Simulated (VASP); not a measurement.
# Nb2AlC: cell size against the level of theory, part 3 of 3

How close do the usual functionals, with and without dispersion, come to the cell of Nb2AlC? The start is a computed cell from the Materials Project.

VASP 6.6.1, plane waves and PAW; the level of theory is named at each step.

So far. Step 3 (Relaxation with PBEsol): It ends at 14.34 Å³/atom, -2.5 % from the start, with -0.05 GPa left. The conventional cell has a = 3.094 and c = 13.841 Å. Step 4 (Relaxation with r2SCAN): It ends at 14.58 Å³/atom, -0.9 % from the start, with -0.11 GPa left. The conventional cell has a = 3.109 and c = 13.938 Å.

## Step 5: Relaxation with r2SCAN + rVV10

This step: r2SCAN with rVV10; plane waves and PAW (Al, Nb_sv, C) (VASP 6.6.1).

LUSE_VDW switches on a nonlocal correlation term for dispersion.

Contents of INCAR:

```
SYSTEM = Nb2AlC
PREC = Accurate
ENCUT = 560
EDIFF = 1E-06
NELM = 100
ISMEAR = -1
SIGMA = 0.05
LREAL = .FALSE.
ALGO = Normal
METAGGA = R2SCAN
LUSE_VDW = .TRUE.
IVDW_NL = 2
BPARAM = 11.95
CPARAM = 0.0093
LASPH = .TRUE.
NBANDS = 41
LORBIT = 11
LWAVE = .FALSE.
LCHARG = .FALSE.
KPAR = 8
IBRION = 2
NSW = 60
ISIF = 3
EDIFFG = -0.01
```

Contents of POSCAR:

```
Nb2AlC
1.0
    3.1225695162      0.0000000000      0.0000000000
   -1.5612847581      2.7042245261      0.0000000000
    0.0000000000      0.0000000000     13.9380655300
Al Nb C
2 4 2
Direct
    0.3333333300      0.6666666700      0.7500000000
    0.6666666700      0.3333333300      0.2500000000
    0.3333333300      0.6666666700      0.0897486000
    0.6666666700      0.3333333300      0.5897486000
    0.6666666700      0.3333333300      0.9102514000
    0.3333333300      0.6666666700      0.4102514000
    0.0000000000      0.0000000000      0.0000000000
    0.0000000000      0.0000000000      0.5000000000
```

Contents of KPOINTS:

```
Automatic mesh
0
Gamma
10 10 2
0 0 0
```

The projector-augmented-wave data sets are Al, Nb_sv and C (PBE family, release 64).

Started as:

```
> mpirun -np 8 vasp_std
```

Output:

```text
[banner, memory and clock lines left out]
running    8 mpi-ranks, on    1 nodes
[...]
[... a notice as in an earlier step ...]

|                                                                             |
|               ----> ADVICE to this user running VASP <----                  |
|                                                                             |
|     You have switched on vdW-DFT.                                           |
|     This routine was written and supplied by Jiri Klimes. We recommend      |
|     that you carefully read and cite the following publications:            |
|       J. Klimes, D.R. Bowler, A. Michelides                                 |
|          J. Phys.: Cond Matt. 22 022201 (2010)                              |
|       J. Klimes, D.R. Bowler, A. Michelides                                 |
|          Phys. Rev. B. 83, 195131 (2011)                                    |
|     and references therein.                                                 |
[...]
Total rVV10 correction in eV:      1.0885478    70.7424975
Total rVV10 correction in eV:      1.0885478    70.7424975
Total rVV10 correction in eV:      1.0885478    70.7424975
Total rVV10 correction in eV:      1.0885478    70.7424975
Total rVV10 correction in eV:      1.0885473    70.7424975
Total rVV10 correction in eV:      1.0885473    70.7424975
Total rVV10 correction in eV:      1.0885473    70.7424975
Total rVV10 correction in eV:      1.0885473    70.7424975
Total rVV10 correction in eV:      1.0885473    70.7424975
Total rVV10 correction in eV:      1.0885473    70.7424975
Total rVV10 correction in eV:      1.0885473    70.7424975
Total rVV10 correction in eV:      1.0885473    70.7424975
   1 F= -.13644856E+03 E0= -.13643708E+03  d E =-.136449E+03
[... from here on, the cycles between the ionic steps are left out ...]
   2 F= -.13636768E+03 E0= -.13635918E+03  d E =0.808724E-01
   3 F= -.13647525E+03 E0= -.13646500E+03  d E =-.266895E-01
   4 F= -.13647525E+03 E0= -.13646503E+03  d E =-.266914E-01
   5 F= -.13647659E+03 E0= -.13646658E+03  d E =-.134157E-02
   6 F= -.13647666E+03 E0= -.13646670E+03  d E =-.141424E-02
   7 F= -.13647664E+03 E0= -.13646659E+03  d E =0.205717E-04
   8 F= -.13647667E+03 E0= -.13646668E+03  d E =-.848722E-05
[...]
reached required accuracy - stopping structural energy minimisation
```

Wall time 9 min (8 MPI ranks of Intel Xeon 6975P-C (Granite Rapids), shared host); peak memory 4.8 GiB.

OUTCAR, selected parts (step 5):

```text
  Total       -0.0177528     -0.0177528      0.0048551     -0.0000000     -0.0000000      0.0000000
  in kB       -0.2451067     -0.2451067      0.0670328     -0.0000000     -0.0000000      0.0000000
  external PRESSURE =      -0.1410602 kB  Pullay stress =       0.0000000 kB

 POSITION                                       TOTAL-FORCE (eV/Angst)
 -----------------------------------------------------------------------------------
     -0.00000      1.79152     10.43734         0.000000     -0.000000      0.000000
      1.55150      0.89576      3.47911        -0.000000      0.000000      0.000000
     -0.00000      1.79152      1.23830         0.000000     -0.000000      0.004446
      1.55150      0.89576      8.19653        -0.000000      0.000000      0.004446
      1.55150      0.89576     12.67816        -0.000000      0.000000     -0.004446
     -0.00000      1.79152      5.71993         0.000000     -0.000000     -0.004446
      0.00000      0.00000      0.00000        -0.000000     -0.000000      0.000000
      3.10300     -0.00000      6.95823        -0.000000     -0.000000      0.000000
 -----------------------------------------------------------------------------------
    total drift:                               -0.000022      0.000013     -0.000001

  FREE ENERGIE OF THE ION-ELECTRON SYSTEM (eV)
  ---------------------------------------------------
  free  energy   TOTEN  =      -136.4766711338 eV

  energy  without entropy=     -136.4566905230  energy(sigma->0) =     -136.46668083

[... 2 parts as in an earlier step ...]

[... 2 further parts left out ...]
[key lines of the parts left out:]
E-fermi :  10.5108
```

Step by step:

| step | energy less that of the first step (eV) | largest force (eV/Å) | pressure (GPa) | volume (Å³) |
| --- | --- | --- | --- | --- |
| 1 | 0.0000 | 0.4046 | -3.55 | 117.69 |
| 2 | 0.0809 | 0.6809 | 8.38 | 112.22 |
| 3 | -0.0267 | 0.0751 | 0.15 | 115.83 |
| 4 | -0.0267 | 0.0681 | 0.22 | 115.79 |
| 5 | -0.0280 | 0.0068 | 0.09 | 115.96 |
| 6 | -0.0281 | 0.0116 | 0.06 | 116.02 |
| 7 | -0.0281 | 0.0111 | -0.10 | 116.10 |
| 8 | -0.0281 | 0.0044 | -0.01 | 116.04 |

| conventional cell, symmetrised | before | after | change |
| --- | --- | --- | --- |
| a (Å) | 3.123 | 3.103 | -0.6 % |
| b (Å) | 3.123 | 3.103 | -0.6 % |
| c (Å) | 13.938 | 13.916 | -0.2 % |
| volume (Å³/atom) | 14.71 | 14.51 | -1.4 % |

The atoms that moved most (Å, as changes of fractional coordinates times the final cell):

| atom | dx | dy | dz | length |
| --- | --- | --- | --- | --- |
| Nb6 | 0.000 | 0.000 | 0.011 | 0.011 |
| Nb3 | 0.000 | 0.000 | -0.011 | 0.011 |
| Nb4 | 0.000 | 0.000 | -0.011 | 0.011 |
| Nb5 | 0.000 | 0.000 | 0.011 | 0.011 |

Final coordinates:

```xyz
8
Lattice="3.1030 0.0000 0.0000 -1.5515 2.6873 0.0000 0.0000 0.0000 13.9165" Properties=species:S:1:pos:R:3 pbc="T T T"
Al    0.0000    1.7915   10.4373
Al    1.5515    0.8958    3.4791
Nb    0.0000    1.7915    1.2383
Nb    1.5515    0.8958    8.1965
Nb    1.5515    0.8958   12.6782
Nb    0.0000    1.7915    5.7199
C     0.0000    0.0000    0.0000
C     0.0000    0.0000    6.9582
```

It ends at 14.51 Å³/atom, -1.4 % from the start, with -0.01 GPa left. The conventional cell has a = 3.103 and c = 13.916 Å. Against plain r2SCAN, the dispersion term moves a by -0.2 % and c by -0.2 %.

## Step 6: Relaxation with vdW-DF-cx

This step: vdW-DF-cx; plane waves and PAW (Al, Nb_sv, C) (VASP 6.6.1).

vdW-DF-cx takes its exchange from the same plasmon model as its correlation.

INCAR: that of step 5 with these lines changed.

```diff
@@ -9,7 +9,5 @@
 ALGO = Normal
-METAGGA = R2SCAN
+GGA = CX
+AGGAC = 0
 LUSE_VDW = .TRUE.
-IVDW_NL = 2
-BPARAM = 11.95
-CPARAM = 0.0093
 LASPH = .TRUE.
```

POSCAR is that of step 5.

KPOINTS is that of step 5.

Started as:

```
> mpirun -np 8 vasp_std
```

Output:

```text
[banner, memory and clock lines left out]
running    8 mpi-ranks, on    1 nodes
[...]
[... a notice as in an earlier step ...]

 [... a notice as in an earlier step ...]

 [... a notice as in an earlier step ...]

 LDA part: xc-table for (Slater+PW92), standard interpolation
 POSCAR, INCAR and KPOINTS ok, starting setup
[...]
entering main loop
       N       E                     dE             d eps       ncg     rms          rms(c)
DAV:   1     0.789391294276E+03    0.78939E+03   -0.36370E+04  2296   0.171E+03
DAV:   2     0.746045646197E+01   -0.78193E+03   -0.76163E+03  2778   0.656E+02
DAV:   3    -0.614726188157E+02   -0.68933E+02   -0.67764E+02  3864   0.145E+02
DAV:   4    -0.658772101874E+02   -0.44046E+01   -0.43581E+01  3568   0.325E+01
[...]
DAV:  12    -0.575223729320E+02   -0.45068E-04   -0.24818E-04  3968   0.108E-01    0.153E-02
DAV:  13    -0.575223703131E+02    0.26189E-05   -0.38483E-05  2944   0.346E-02    0.582E-03
DAV:  14    -0.575223697682E+02    0.54495E-06   -0.49876E-06  2456   0.155E-02
   1 F= -.57522370E+02 E0= -.57512705E+02  d E =-.575224E+02
[... from here on, the cycles between the ionic steps are left out ...]
   2 F= -.57378122E+02 E0= -.57370477E+02  d E =0.144247E+00
   3 F= -.57570596E+02 E0= -.57561904E+02  d E =-.482259E-01
   4 F= -.57570609E+02 E0= -.57561933E+02  d E =-.482392E-01
   5 F= -.57572099E+02 E0= -.57563563E+02  d E =-.148971E-02
   6 F= -.57572152E+02 E0= -.57563640E+02  d E =-.154294E-02
   7 F= -.57572151E+02 E0= -.57563642E+02  d E =-.154219E-02
   8 F= -.57572174E+02 E0= -.57563648E+02  d E =-.229542E-04
 trial-energy change:   -0.000023  1 .order   -0.000031   -0.000092    0.000030
 step:   0.6092(harm=  0.6859)  dis= 0.00027  next Energy=   -57.572179 (dE=-0.283E-04)
 reached required accuracy - stopping structural energy minimisation
```

Elapsed: 6.2 min, on 8 MPI ranks; peak memory 5.4 GiB; 49 min of CPU time.

OUTCAR, selected parts (step 6):

```text
  Total       -0.0634951     -0.0634951     -0.0519293     -0.0000000      0.0000000     -0.0000000
  in kB       -0.8806866     -0.8806866     -0.7202675     -0.0000000      0.0000000     -0.0000000
  external PRESSURE =      -0.8272136 kB  Pullay stress =       0.0000000 kB

 POSITION                                       TOTAL-FORCE (eV/Angst)
 -----------------------------------------------------------------------------------
     -0.00000      1.78985     10.40895         0.000000     -0.000000      0.000000
      1.55005      0.89492      3.46965         0.000000      0.000000      0.000000
     -0.00000      1.78985      1.23151        -0.000000      0.000000     -0.005964
      1.55005      0.89492      8.17081         0.000000      0.000000     -0.005964
      1.55005      0.89492     12.64709         0.000000     -0.000000      0.005964
     -0.00000      1.78985      5.70779        -0.000000     -0.000000      0.005964
     -0.00000      0.00000     -0.00000         0.000000      0.000000      0.000000
     -0.00000      0.00000      6.93930         0.000000      0.000000      0.000000
 -----------------------------------------------------------------------------------
    total drift:                               -0.000023      0.000013     -0.000001

  FREE ENERGIE OF THE ION-ELECTRON SYSTEM (eV)
  ---------------------------------------------------
  free  energy   TOTEN  =       -57.5721740917 eV

  energy  without entropy=      -57.5551217705  energy(sigma->0) =      -57.56364793

[... 2 parts as in an earlier step ...]

[... 2 further parts left out ...]
[key lines of the parts left out:]
E-fermi :  10.4111
```

It ends at 14.44 Å³/atom, -1.9 % from the start, with -0.08 GPa left. The conventional cell has a = 3.100 and c = 13.879 Å.

## Step 7: Relaxation with optB86b-vdW

This step: optB86b-vdW; plane waves and PAW (Al, Nb_sv, C) (VASP 6.6.1).

optB86b-vdW pairs nonlocal correlation with a less repulsive exchange of B86b form.

INCAR: that of step 6 with these lines changed.

```diff
@@ -9,5 +9,7 @@
 ALGO = Normal
-GGA = CX
+GGA = MK
 AGGAC = 0
 LUSE_VDW = .TRUE.
+PARAM1 = 0.1234
+PARAM2 = 1
 LASPH = .TRUE.
```

POSCAR is that of step 6.

KPOINTS is that of step 6.

Started as:

```
> mpirun -np 8 vasp_std
```

Output:

```text
[... set-up lines as in an earlier step ...]
 entering main loop
       N       E                     dE             d eps       ncg     rms          rms(c)
DAV:   1     0.791468839869E+03    0.79147E+03   -0.36388E+04  2296   0.171E+03
DAV:   2     0.869272069164E+01   -0.78278E+03   -0.76252E+03  2778   0.656E+02
DAV:   3    -0.604374787519E+02   -0.69130E+02   -0.67959E+02  3864   0.145E+02
DAV:   4    -0.648528906431E+02   -0.44154E+01   -0.43688E+01  3568   0.325E+01
[...]
DAV:  12    -0.562549942009E+02   -0.53906E-04   -0.28479E-04  4008   0.118E-01    0.193E-02
DAV:  13    -0.562549875885E+02    0.66125E-05   -0.70595E-05  3096   0.423E-02    0.742E-03
DAV:  14    -0.562549872291E+02    0.35932E-06   -0.66435E-06  2584   0.187E-02
   1 F= -.56254987E+02 E0= -.56245209E+02  d E =-.562550E+02
[... from here on, the cycles between the ionic steps are left out ...]
   2 F= -.56190541E+02 E0= -.56182467E+02  d E =0.644467E-01
   3 F= -.56279336E+02 E0= -.56270368E+02  d E =-.243485E-01
   4 F= -.56279336E+02 E0= -.56270380E+02  d E =-.243489E-01
   5 F= -.56280720E+02 E0= -.56271931E+02  d E =-.138403E-02
   6 F= -.56280741E+02 E0= -.56271969E+02  d E =-.140512E-02
   7 F= -.56280740E+02 E0= -.56271971E+02  d E =-.140426E-02
   8 F= -.56280749E+02 E0= -.56271965E+02  d E =-.907791E-05
 trial-energy change:   -0.000009  1 .order   -0.000019   -0.000068    0.000030
 step:   0.4882(harm=  0.6254)  dis= 0.00014  next Energy=   -56.280757 (dE=-0.169E-04)
 reached required accuracy - stopping structural energy minimisation
```

Run time: 5.8 min. Hardware: 8 MPI ranks; peak memory 5.4 GiB; 46 min of CPU time.

From OUTCAR (step 7):

```text
  Total       -0.0675481     -0.0675481     -0.0344527      0.0000000      0.0000000      0.0000000
  in kB       -0.9301306     -0.9301306     -0.4744101      0.0000000      0.0000000      0.0000000
  external PRESSURE =      -0.7782237 kB  Pullay stress =       0.0000000 kB

 POSITION                                       TOTAL-FORCE (eV/Angst)
 -----------------------------------------------------------------------------------
     -0.00000      1.79561     10.41751         0.000000     -0.000000      0.000000
      1.55505      0.89781      3.47250        -0.000000     -0.000000      0.000000
     -0.00000      1.79561      1.23392        -0.000000      0.000000     -0.007109
      1.55505      0.89781      8.17893         0.000000     -0.000000     -0.007109
      1.55505      0.89781     12.65609         0.000000     -0.000000      0.007109
     -0.00000      1.79561      5.71109        -0.000000      0.000000      0.007109
      1.55505      2.69342     13.89001         0.000000     -0.000000      0.000000
      1.55505      2.69342      6.94501         0.000000     -0.000000      0.000000
 -----------------------------------------------------------------------------------
    total drift:                               -0.000023      0.000013     -0.000001

  FREE ENERGIE OF THE ION-ELECTRON SYSTEM (eV)
  ---------------------------------------------------
  free  energy   TOTEN  =       -56.2807494753 eV

  energy  without entropy=      -56.2631812917  energy(sigma->0) =      -56.27196538

[... 2 parts as in an earlier step ...]

[... 2 further parts left out ...]
[key lines of the parts left out:]
E-fermi :  10.3311
```

It ends at 14.54 Å³/atom, -1.1 % from the start, with -0.08 GPa left. The conventional cell has a = 3.110 and c = 13.890 Å.

## Step 8: Relaxation with r2SCAN + D4

This step: r2SCAN with D4; plane waves and PAW (Al, Nb_sv, C) (VASP 6.6.1).

A dispersion term adds the long-range attraction that semilocal functionals lack. D4 lets the coefficients depend on atomic charges too.

INCAR: that of step 7 with these lines changed.

```diff
@@ -9,7 +9,8 @@
 ALGO = Normal
-GGA = MK
-AGGAC = 0
-LUSE_VDW = .TRUE.
-PARAM1 = 0.1234
-PARAM2 = 1
+METAGGA = R2SCAN
+IVDW = 13
+VDW_S6 = 1
+VDW_S8 = 0.6018749
+VDW_A1 = 0.51559235
+VDW_A2 = 5.77342911
 LASPH = .TRUE.
```

POSCAR is that of step 7.

KPOINTS is that of step 7.

Started as:

```
> mpirun -np 8 vasp_std
```

Output:

```text
[... set-up lines as in an earlier step ...]
 entering main loop
       N       E                     dE             d eps       ncg     rms          rms(c)
[... 15 cycles as in an earlier step ...]
   1 F= -.13843096E+03 E0= -.13841945E+03  d E =-.138431E+03
[... from here on, the cycles between the ionic steps are left out ...]
   2 F= -.13833601E+03 E0= -.13832761E+03  d E =0.949535E-01
   3 F= -.13846174E+03 E0= -.13845152E+03  d E =-.307735E-01
   4 F= -.13846174E+03 E0= -.13845155E+03  d E =-.307766E-01
   5 F= -.13846283E+03 E0= -.13845285E+03  d E =-.108875E-02
   6 F= -.13846286E+03 E0= -.13845297E+03  d E =-.111914E-02
   7 F= -.13846288E+03 E0= -.13845296E+03  d E =-.114287E-02
   8 F= -.13846288E+03 E0= -.13845296E+03  d E =-.114396E-02
[...]
reached required accuracy - stopping structural energy minimisation
```

It took 2.8 min on 8 MPI ranks; peak memory 3 GiB; 23 min of CPU time.

OUTCAR, selected parts (step 8):

```text
  Edisp (eV):   -0.90758

  Total       0.02354     0.02354     0.07292    -0.00000     0.00000     0.00000
  in kB       0.32561     0.32561     1.00856    -0.00000     0.00000     0.00000
  external pressure =        0.55 kB  Pullay stress =        0.00 kB

 POSITION                                       TOTAL-FORCE (eV/Angst)
 -----------------------------------------------------------------------------------
     -0.00000      1.79101     10.42469         0.000000      0.000000      0.000000
      1.55106      0.89550      3.47490         0.000000      0.000000      0.000000
     -0.00000      1.79101      1.23681        -0.000000     -0.000000      0.009544
      1.55106      0.89550      8.18660         0.000000      0.000000      0.009544
      1.55106      0.89550     12.66277         0.000000      0.000000     -0.009544
     -0.00000      1.79101      5.71298        -0.000000     -0.000000     -0.009544
      0.00000      0.00000      0.00000         0.000000      0.000000      0.000000
      0.00000      0.00000      6.94979         0.000000      0.000000      0.000000
 -----------------------------------------------------------------------------------
    total drift:                               -0.000022      0.000013     -0.000001

  FREE ENERGIE OF THE ION-ELECTRON SYSTEM (eV)
  ---------------------------------------------------
  free  energy   TOTEN  =      -138.4628848220 eV

  energy  without entropy=     -138.4430346360  energy(sigma->0) =     -138.45295973

[... 2 parts as in an earlier step ...]

[... 2 further parts left out ...]
[key lines of the parts left out:]
E-fermi :  10.5412
```

Dispersion corrections of this kind ignore metallic screening and tend to overbind metals.

It ends at 14.48 Å³/atom, -1.6 % from the start, with 0.06 GPa left. The conventional cell has a = 3.102 and c = 13.900 Å. Against plain r2SCAN, the dispersion term moves a by -0.2 % and c by -0.3 %.

## Step 9: The cells as a table

This step: relaxed cells at several levels; plane waves and PAW (VASP 6.6.1).

This step runs nothing: it gathers the runs above.

Lengths are those of the conventional cell; cost is the wall time of each run, as given at its step, times its ranks, without the set-up around it. Results by level, by row:

| level | volume (Å³/atom) | change from the start (%) | a (Å) | c (Å) | cost (core minutes) |
| --- | --- | --- | --- | --- | --- |
| LDA | 14.13 | -3.9 | 3.081 | 13.75 | 9.33 |
| PBEsol | 14.34 | -2.5 | 3.094 | 13.84 | 12.1 |
| r2SCAN | 14.58 | -0.9 | 3.109 | 13.94 | 27.5 |
| r2SCAN + rVV10 | 14.51 | -1.4 | 3.103 | 13.92 | 71.7 |
| vdW-DF-cx | 14.44 | -1.9 | 3.1 | 13.88 | 49.5 |
| optB86b-vdW | 14.54 | -1.1 | 3.11 | 13.89 | 46.3 |
| r2SCAN + D4 | 14.48 | -1.6 | 3.102 | 13.9 | 22.7 |

## Step 10: Outcome

```json
{
  "volume, LDA": "14.13 Å³/atom",
  "volume, PBEsol": "14.34 Å³/atom",
  "volume, r2SCAN": "14.58 Å³/atom",
  "volume, r2SCAN + rVV10": "14.51 Å³/atom",
  "volume, vdW-DF-cx": "14.44 Å³/atom",
  "volume, optB86b-vdW": "14.54 Å³/atom",
  "volume, r2SCAN + D4": "14.48 Å³/atom"
}
```

In words: For Nb2AlC the levels give volumes between 14.13 Å³/atom (LDA) and 14.58 Å³/atom (r2SCAN), a spread of 3.2 %, while the cost of the finished runs spans a factor of 7.7. Only c has a measured value here, so the levels are not ranked on the whole cell. The costs hold the number of ionic steps as well as the price of the functional. Adding rVV10 to r2SCAN changes the volume by -0.5 % (a by -0.2 % and c by -0.2 %). Adding D4 to r2SCAN changes the volume by -0.7 % (a by -0.2 % and c by -0.3 %). Pairwise corrections of the D and TS kind ignore the screening in a metal, so they may overbind here. Within 0.02 Å all end in space group P6_3/mmc; the runs can't lower the symmetry of the start. Each is a single relaxation on the plane waves of the start cell, so larger changes of volume carry a basis-set error that was not tested here.

Computed beside measured:

| quantity | measured | LDA | PBEsol | r2SCAN | r2SCAN + rVV10 | vdW-DF-cx | optB86b-vdW | r2SCAN + D4 |
| --- | --- | --- | --- | --- | --- | --- | --- | --- |
| lattice constant c (Å) | 13.83 | 13.753 (-0.6 %) | 13.841 (+0.1 %) | 13.938 (+0.8 %) | 13.916 (+0.6 %) | 13.879 (+0.4 %) | 13.890 (+0.4 %) | 13.900 (+0.5 %) |

Measured values from pmc:8981252 (2022).

**Verdict.** For the lattice constant c, of the levels listed nearest comes PBEsol (+0.1 %, good agreement) and farthest r2SCAN (+0.8 %, good agreement). The grades are ours: good and fair within 0.8 and 2 % for the lattice constant c. Zero-point motion and thermal expansion are not in the computed lattice constants.

[Lines on the potential files, build, host, timing and source positions are cut from VASP's logs without a mark.]

[Logs are printed without paths, hosts, clocks, repeated set-up lines and the standing remarks that a program may print on its own settings, such as how far it seeks lower states.]

[Hosts, paths, dates, database ids (printed as entryN), source tags and the programs' standing remarks are cut or masked in the printed files.]

[A measured line is paired with the nearest computed mode of its activity, which favours agreement.]

[In band tables of VASP the shares of atoms and orbitals are scaled to a sum of 1 inside the atoms' spheres.]
